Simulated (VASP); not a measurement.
# B15As16 (a cell with a defect) in VASP: notebook, part 2 of 3

VASP 6.6.1. Earlier steps stand in the parts before.

**4. Single point, LDA**

Contents of INCAR:

```
SYSTEM = B15As16
PREC     = Accurate       ! precision mode
ENCUT    = 420            ! plane-wave cutoff, eV
EDIFF    = 1E-6           ! SCF threshold, eV
ISMEAR   = -1             ! smearing method
SIGMA    = 0.01           ! smearing width, eV
LREAL    = Auto         
LASPH    = .TRUE.         ! aspherical terms in the spheres
NELM     = 120            ! most SCF steps
ALGO     = Normal         ! electronic algorithm
ISIF     = 2              ! what is computed and relaxed
LWAVE    = .FALSE.        ! write WAVECAR
LCHARG   = .FALSE.        ! write CHGCAR
GGA      = CA             ! functional
NBANDS   = 84             ! bands
NELECT   = 128.0        
GGA_COMPAT= .FALSE.
```

Contents of KPOINTS:

```
Automatic mesh
0
Gamma
  1 1 1
  0.25 0.25 0.25
```

Contents of POSCAR:

```
B15As16
1.0
   -4.8093418000      4.8093418000     -4.8093418000
    4.8093418000      4.8093418000      4.8093418000
    4.8093418000     -4.8093418000     -4.8093418000
B As
15 16
Direct
    0.0008763300      0.0005752100      0.7496581000
    0.0001450500      0.2466266300      0.4957339000
    0.0008543400      0.5005526800      0.2496717800
    0.0015697600      0.7473327600     -0.0035649400
    0.2469285800     -0.0001471300      0.4957188800
    0.2469296700      0.2466330200      0.2489558700
    0.2540880000      0.5005583600      0.0036207100
    0.2540611900      0.7544875600      0.7496656300
    0.5008659000      0.0005630500      0.2496577200
    0.5008775500      0.2537667900      0.0035971100
    0.5008715400      0.7545047800      0.5029168100
    0.7476584700      0.0012654300     -0.0035506000
    0.7548033500      0.2537787800      0.7496653200
    0.7547919000      0.5005677100      0.5028846400
    0.7476168600      0.7473098500      0.2503495200
   -0.0002243100     -0.0005335700     -0.0017270600
    0.0019670300      0.2502716600      0.7496711700
    0.0019543500      0.5005550900      0.4993806400
   -0.0002424700      0.7491608200      0.2485622600
    0.2505774500      0.0016570500      0.7496587800
    0.2586448600      0.2583518100      0.5074498500
    0.2505631200      0.5005638100      0.2507832900
    0.2522595400      0.7508533100     -0.0000345500
    0.5008691300      0.0016638700      0.4993622500
    0.5008629800      0.2502834300      0.2507628400
    0.5008481800      0.5005578200     -0.0081269000
    0.5008811100      0.7427875800      0.7496737600
    0.7494813900     -0.0005452400      0.2485662200
    0.7511505400      0.2519334100     -0.0000479100
    0.7430869000      0.5005573300      0.7496723700
    0.7511637100      0.7508644700      0.5010573900
```

Potentials or basis: VASP PAW LDA potentials, release 64 (B, As).

Started as:

```
cat potpaw_LDA.64/B/POTCAR potpaw_LDA.64/As/POTCAR > POTCAR
mpirun -np 1 vasp_std > vasp.out
```

OUTCAR:

```text
SYSTEM = B15As16
   PREC = Accurate
   ENCUT = 420
   EDIFF = 1E-6
   ISMEAR = -1
   LREAL = Auto
   LASPH = .TRUE.
   NELM = 120
   ISIF = 2
   GGA = CA
   NELECT = 128.0

 ion  position               nearest neighbor table
   1  0.001  0.001  0.750-  17 2.08  20 2.08  31 2.08  16 2.08
   2  0.000  0.247  0.496-  28 2.07  21 2.09  18 2.10  17 2.10
   3  0.001  0.501  0.250-  22 2.08  18 2.08  19 2.08  29 2.08
   4  0.002  0.747  0.996-  23 2.07  30 2.09  16 2.10  19 2.10
   5  0.247  1.000  0.496-  19 2.07  21 2.09  20 2.10  24 2.10
   6  0.247  0.247  0.249-  16 2.07  21 2.09  22 2.10  25 2.10
[... 12 lines left out ...]
  19  1.000  0.749  0.249-   5 2.07   3 2.08  15 2.10   4 2.10
  20  0.251  0.002  0.750-   8 2.07   1 2.08  10 2.10   5 2.10
  21  0.259  0.258  0.507-   6 2.09   5 2.09   2 2.09
  22  0.251  0.501  0.251-   7 2.07   3 2.08   6 2.10  11 2.10
  23  0.252  0.751  1.000-   4 2.07   9 2.08   8 2.10   7 2.10
  24  0.501  0.002  0.499-  11 2.07   9 2.08  13 2.10   5 2.10
  25  0.501  0.250  0.251-  10 2.07   9 2.08  14 2.10   6 2.10
  26  0.501  0.501  0.992-  15 2.09   7 2.09  10 2.09
  27  0.501  0.743  0.750-  11 2.09  12 2.09   8 2.09
  28  0.749  0.999  0.249-   2 2.07   9 2.08  12 2.10  15 2.10
  29  0.751  0.252  1.000-  12 2.07   3 2.08  10 2.10  13 2.10
  30  0.743  0.501  0.750-   4 2.09  13 2.09  14 2.09
  31  0.751  0.751  0.501-  15 2.07   1 2.08  14 2.10  11 2.10

  LATTYP: Found a body centered cubic cell.
 ALAT       =     9.6186836000

  Lattice vectors:

 A1 = (  -4.8093418000,   4.8093418000,  -4.8093418000)
 A2 = (   4.8093418000,   4.8093418000,   4.8093418000)
 A3 = (   4.8093418000,  -4.8093418000,  -4.8093418000)

Analysis of symmetry for initial positions (statically):
=====================================================================
 Subroutine PRICEL returns:
 Original cell was already a primitive cell.

 Routine SETGRP: Setting up the symmetry group for a
 body centered cubic supercell.

 Subroutine GETGRP returns: Found  1 space group operations
 (whereof  1 operations were pure point group operations)
 out of a pool of 48 trial point group operations.

The static configuration has the point symmetry C_1 .

Analysis of symmetry for dynamics (positions and initial velocities):
=====================================================================
 Subroutine PRICEL returns:
 Original cell was already a primitive cell.

 Routine SETGRP: Setting up the symmetry group for a
 body centered cubic supercell.

 Subroutine GETGRP returns: Found  1 space group operations
 (whereof  1 operations were pure point group operations)
 out of a pool of 48 trial point group operations.

The dynamic configuration has the point symmetry C_1 .

 Subroutine INISYM returns: Found  1 space group operations
 (whereof  1 operations are pure point group operations),
 and found     1 'primitive' translations

----------------------------------------------------------------------------------------

                                     Primitive cell

  volume of cell :     444.9559

  direct lattice vectors                    reciprocal lattice vectors
    -4.809341800  4.809341800 -4.809341800     0.000000000  0.103964330 -0.103964330
     4.809341800  4.809341800  4.809341800     0.103964330  0.103964330  0.000000000
     4.809341800 -4.809341800 -4.809341800     0.103964330  0.000000000 -0.103964330

  length of vectors
     8.330024349  8.330024349  8.330024349     0.147027766  0.147027766  0.147027766

  position of ions in fractional coordinates (direct lattice)
     0.000876330  0.000575210  0.749658100
     0.000145050  0.246626630  0.495733900
     0.000854340  0.500552680  0.249671780
     0.001569760  0.747332760  0.996435060
     0.246928580  0.999852870  0.495718880
     0.246929670  0.246633020  0.248955870
[... 23 lines left out ...]
     0.743086900  0.500557330  0.749672370
     0.751163710  0.750864470  0.501057390

  ion indices of the primitive-cell ions
   primitive index   ion index
                 1           1
                 2           2
                 3           3
                 4           4
                 5           5
                 6           6
[... 23 lines left out ...]
                30          30
                31          31

----------------------------------------------------------------------------------------

 KPOINTS: Automatic mesh

Automatic generation of k-mesh.
 Grid dimensions read from file:
 generate k-points for:    1    1    1

 Generating k-lattice:

  Cartesian coordinates                     Fractional coordinates (reciprocal lattice)
     0.000000000  0.103964330 -0.103964330     1.000000000  0.000000000  0.000000000
     0.103964330  0.103964330  0.000000000     0.000000000  1.000000000  0.000000000
     0.103964330  0.000000000 -0.103964330     0.000000000  0.000000000  1.000000000

  Length of vectors
     0.147027766  0.147027766  0.147027766

  Shift w.r.t. Gamma in fractional coordinates (k-lattice)
     0.250000000  0.250000000  0.250000000

 Subroutine IBZKPT returns following result:
 ===========================================

 Found      1 irreducible k-points:

 Following reciprocal coordinates:
            Coordinates               Weight
  0.250000  0.250000  0.250000      2.000000
   k-points           NKPTS =      1   k-points in BZ     NKDIM =      1   number of bands    NBANDS=     84
   number of dos      NEDOS =    301   number of ions     NIONS =     31
   total plane-waves  NPLWV = 175616
   dimension x,y,z NGX =    56 NGY =   56 NGZ =   56
   dimension x,y,z NGXF=   112 NGYF=  112 NGZF=  112
   ions per type =              15  16
   NGX,Y,Z   is equivalent  to a cutoff of  11.18, 11.18, 11.18 a.u.
   NGXF,Y,Z  is equivalent  to a cutoff of  22.35, 22.35, 22.35 a.u.
 SYSTEM =  B15As16
   PREC   = accura    normal or accurate (medium, high low for compatibility)
   ISTART =      0    job   : 0-new  1-cont  2-samecut
   ICHARG =      2    charge: 1-file 2-atom 10-const
   ISPIN  =      1    spin polarized calculation?
   LNONCOLLINEAR =      F non collinear calculations
   LSORBIT =      F    spin-orbit coupling
   LASPH  =      T    aspherical Exc in radial PAW
   ENCUT  =  420.0 eV  30.87 Ry    5.56 a.u.  13.92 13.92 13.92*2*pi/ulx,y,z
   NELM   =    120;   NELMIN=  2; NELMDL= -5     # of ELM steps
   EDIFF  = 0.1E-05   stopping-criterion for ELM
   LREAL  =      T    real-space projection
   EDIFFG = 0.1E-04   stopping-criterion for IOM
   NSW    =      0    number of steps for IOM
[... 5 lines left out ...]
   TEBEG  =    0.0;   TEEND  =   0.0 temperature during run
   PSTRESS=    0.0 pullay stress
   NELECT =     128.0000    total number of electrons
   NUPDOWN=      -1.0000    fix difference up-down
   EMIN   =  10.00;   EMAX   =-10.00  energy-range for DOS
   EFERMI =   0.00;   METHOD = LEGACY
   ISMEAR =    -1;   SIGMA  =   0.01  broadening in eV -4-tet -1-fermi 0-gaus
   EFERMI_NEDOS =   21; number of points for ismear=-14 and -15
   IALGO  =     38    algorithm
   IMIX   =      4    mixing-type and parameters
     AMIX     =   0.40;   BMIX     =  1.00
     AMIX_MAG =   1.60;   BMIX_MAG =  1.00
  volume/ion in A,a.u.               =      14.35        96.86
  Fermi-wavevector in a.u.,A,eV,Ry     =   1.080702  2.042230 15.890465  1.167916
  Thomas-Fermi vector in A             =   2.216699
   LORBIT       =      0    0 simple, 1 ext, 2 COOP (PROOUT), +10 PAW based schemes
   GGA     = CA    functional components
   LHFCALC =     F    Hartree Fock is set to
   AEXX    =    0.0000 exact exchange contribution
   IVDW    =     0    specifies the selected vdW correction
   LEPSILON=     F    determine dielectric tensor
   LRPA    =     F    only Hartree local field effects (RPA)
 non-spin polarized calculation
  energy-cutoff  :      420.00
  volume of cell :      444.96
 maximum number of plane-waves:      8676
 NGX is ok and might be reduce to    56
   NGX = 27   NGY = 27   NGZ = 27

 number of electron     127.9999997 magnetization

 Free energy of the ion-electron system (eV)
  ---------------------------------------------------
  ext. energy  EPLUGINS =         0.00000000
  ---------------------------------------------------
  free energy    TOTEN  =      -176.05936784 eV

  energy without entropy =     -176.05936784  energy(sigma->0) =     -176.05936784

 E-fermi :   6.3209     XC(G=0): -10.6970

 val. band max:        6.0561136064   @ k =   0.2500   0.2500   0.2500
 cond. band min:       7.8629199994   @ k =   0.2500   0.2500   0.2500
 fundamental gap:      1.8068063929
 Fermi energy:         6.3208798469

 k-point     1 :       0.2500    0.2500    0.2500
  band No.  band energies     occupation
      1      -8.5774      2.00000
      2      -8.5773      2.00000
      3      -8.5772      2.00000
      4      -8.0533      2.00000
      5      -6.4492      2.00000
      6      -6.4492      2.00000
[... 68 lines left out ...]
     75       8.2258      0.00000
     76       8.4495      0.00000
 [bands above 76 left out]

------------------------ aborting loop because EDIFF is reached ----------------------------------------

  FORCE on cell =-STRESS in cart. coord.  units (eV):
  Direction    XX          YY          ZZ          XY          YZ          ZX
  --------------------------------------------------------------------------------------
  -------------------------------------------------------------------------------------
  Total       16.9328958     16.9552516     16.9330396     -0.0133182     -0.0013776      0.0260662
  in kB       60.9712215     61.0517193     60.9717393     -0.0479555     -0.0049604      0.0938581
  external PRESSURE =      60.9982267 kB  Pullay stress =       0.0000000 kB

 VOLUME and BASIS-vectors are now :
 -----------------------------------------------------------------------------
  energy-cutoff  :      420.00
  volume of cell :      444.96
      direct lattice vectors                 reciprocal lattice vectors
    -4.809341800  4.809341800 -4.809341800     0.000000000  0.103964330 -0.103964330
     4.809341800  4.809341800  4.809341800     0.103964330  0.103964330  0.000000000
     4.809341800 -4.809341800 -4.809341800     0.103964330  0.000000000 -0.103964330

 POSITION                                       TOTAL-FORCE (eV/Angst)
 -----------------------------------------------------------------------------------
      3.60391     -3.59838     -3.60681        -0.000029     -0.002988      0.000072
      3.56957     -1.19734     -1.19874         0.005046     -0.005281      0.003891
      3.60398      1.21068      1.20246        -0.000049     -0.001516      0.001374
      8.37883     -1.19047     -1.20557         0.005809      0.002270     -0.003620
      6.00515      3.61212      1.23699        -0.003282     -0.005726     -0.005072
      1.19589      1.17640     -1.19874        -0.003566      0.003922      0.004382
[... 23 lines left out ...]
      2.43902      2.37568     -4.77184        -0.060382      0.054986     -0.058552
      2.40832      4.81401     -2.41120         0.012209      0.017523     -0.015678
 -----------------------------------------------------------------------------------
    total drift:                               -0.001003      0.051407     -0.030088

  FREE ENERGIE OF THE ION-ELECTRON SYSTEM (eV)
  ---------------------------------------------------
  free  energy   TOTEN  =      -176.0593678405 eV

  energy  without entropy=     -176.0593678405  energy(sigma->0) =     -176.05936784
```

Run time: 45 s. Hardware: 1 thread of AMD EPYC 7R43 (Zen 3), shared host; peak memory 0.28 GiB.

What came out:

* Free energy: -176.0594 eV
* Largest force: 0.103 eV/Å

Forces in eV/Å, atoms in the order of the input:
```
B    0.000 -0.003  0.000
B    0.005 -0.005  0.004
B    0.000 -0.002  0.001
B    0.006  0.002 -0.004
B   -0.003 -0.006 -0.005
B   -0.004  0.004  0.004
B    0.004 -0.005  0.007
B    0.002 -0.006  0.002
B    0.000 -0.001  0.001
B   -0.004 -0.005  0.000
B   -0.007  0.003  0.006
B    0.004  0.002 -0.004
B   -0.003 -0.008 -0.002
B   -0.003  0.002  0.006
B    0.005  0.005 -0.004
As  -0.015  0.015  0.012
As  -0.009 -0.011 -0.009
As  -0.007  0.008  0.012
As  -0.018 -0.005 -0.012
As   0.010 -0.007  0.010
As  -0.058 -0.062  0.059
As   0.019 -0.003  0.001
As   0.014  0.009 -0.006
As  -0.010  0.010  0.007
As  -0.013 -0.006 -0.024
As   0.056 -0.063 -0.054
As   0.059  0.056  0.061
As   0.006 -0.006  0.017
As   0.009  0.012 -0.012
As  -0.060  0.055 -0.059
As   0.012  0.018 -0.016
```

Caveat: the k points lie up to 0.92 Å⁻¹ apart; the cell carries a net charge on a neutralising background, which shifts energy and pressure; the cell is charged against a uniform background, so pressure and absolute levels hang on convention.

(Continued in part 3 of 3.)
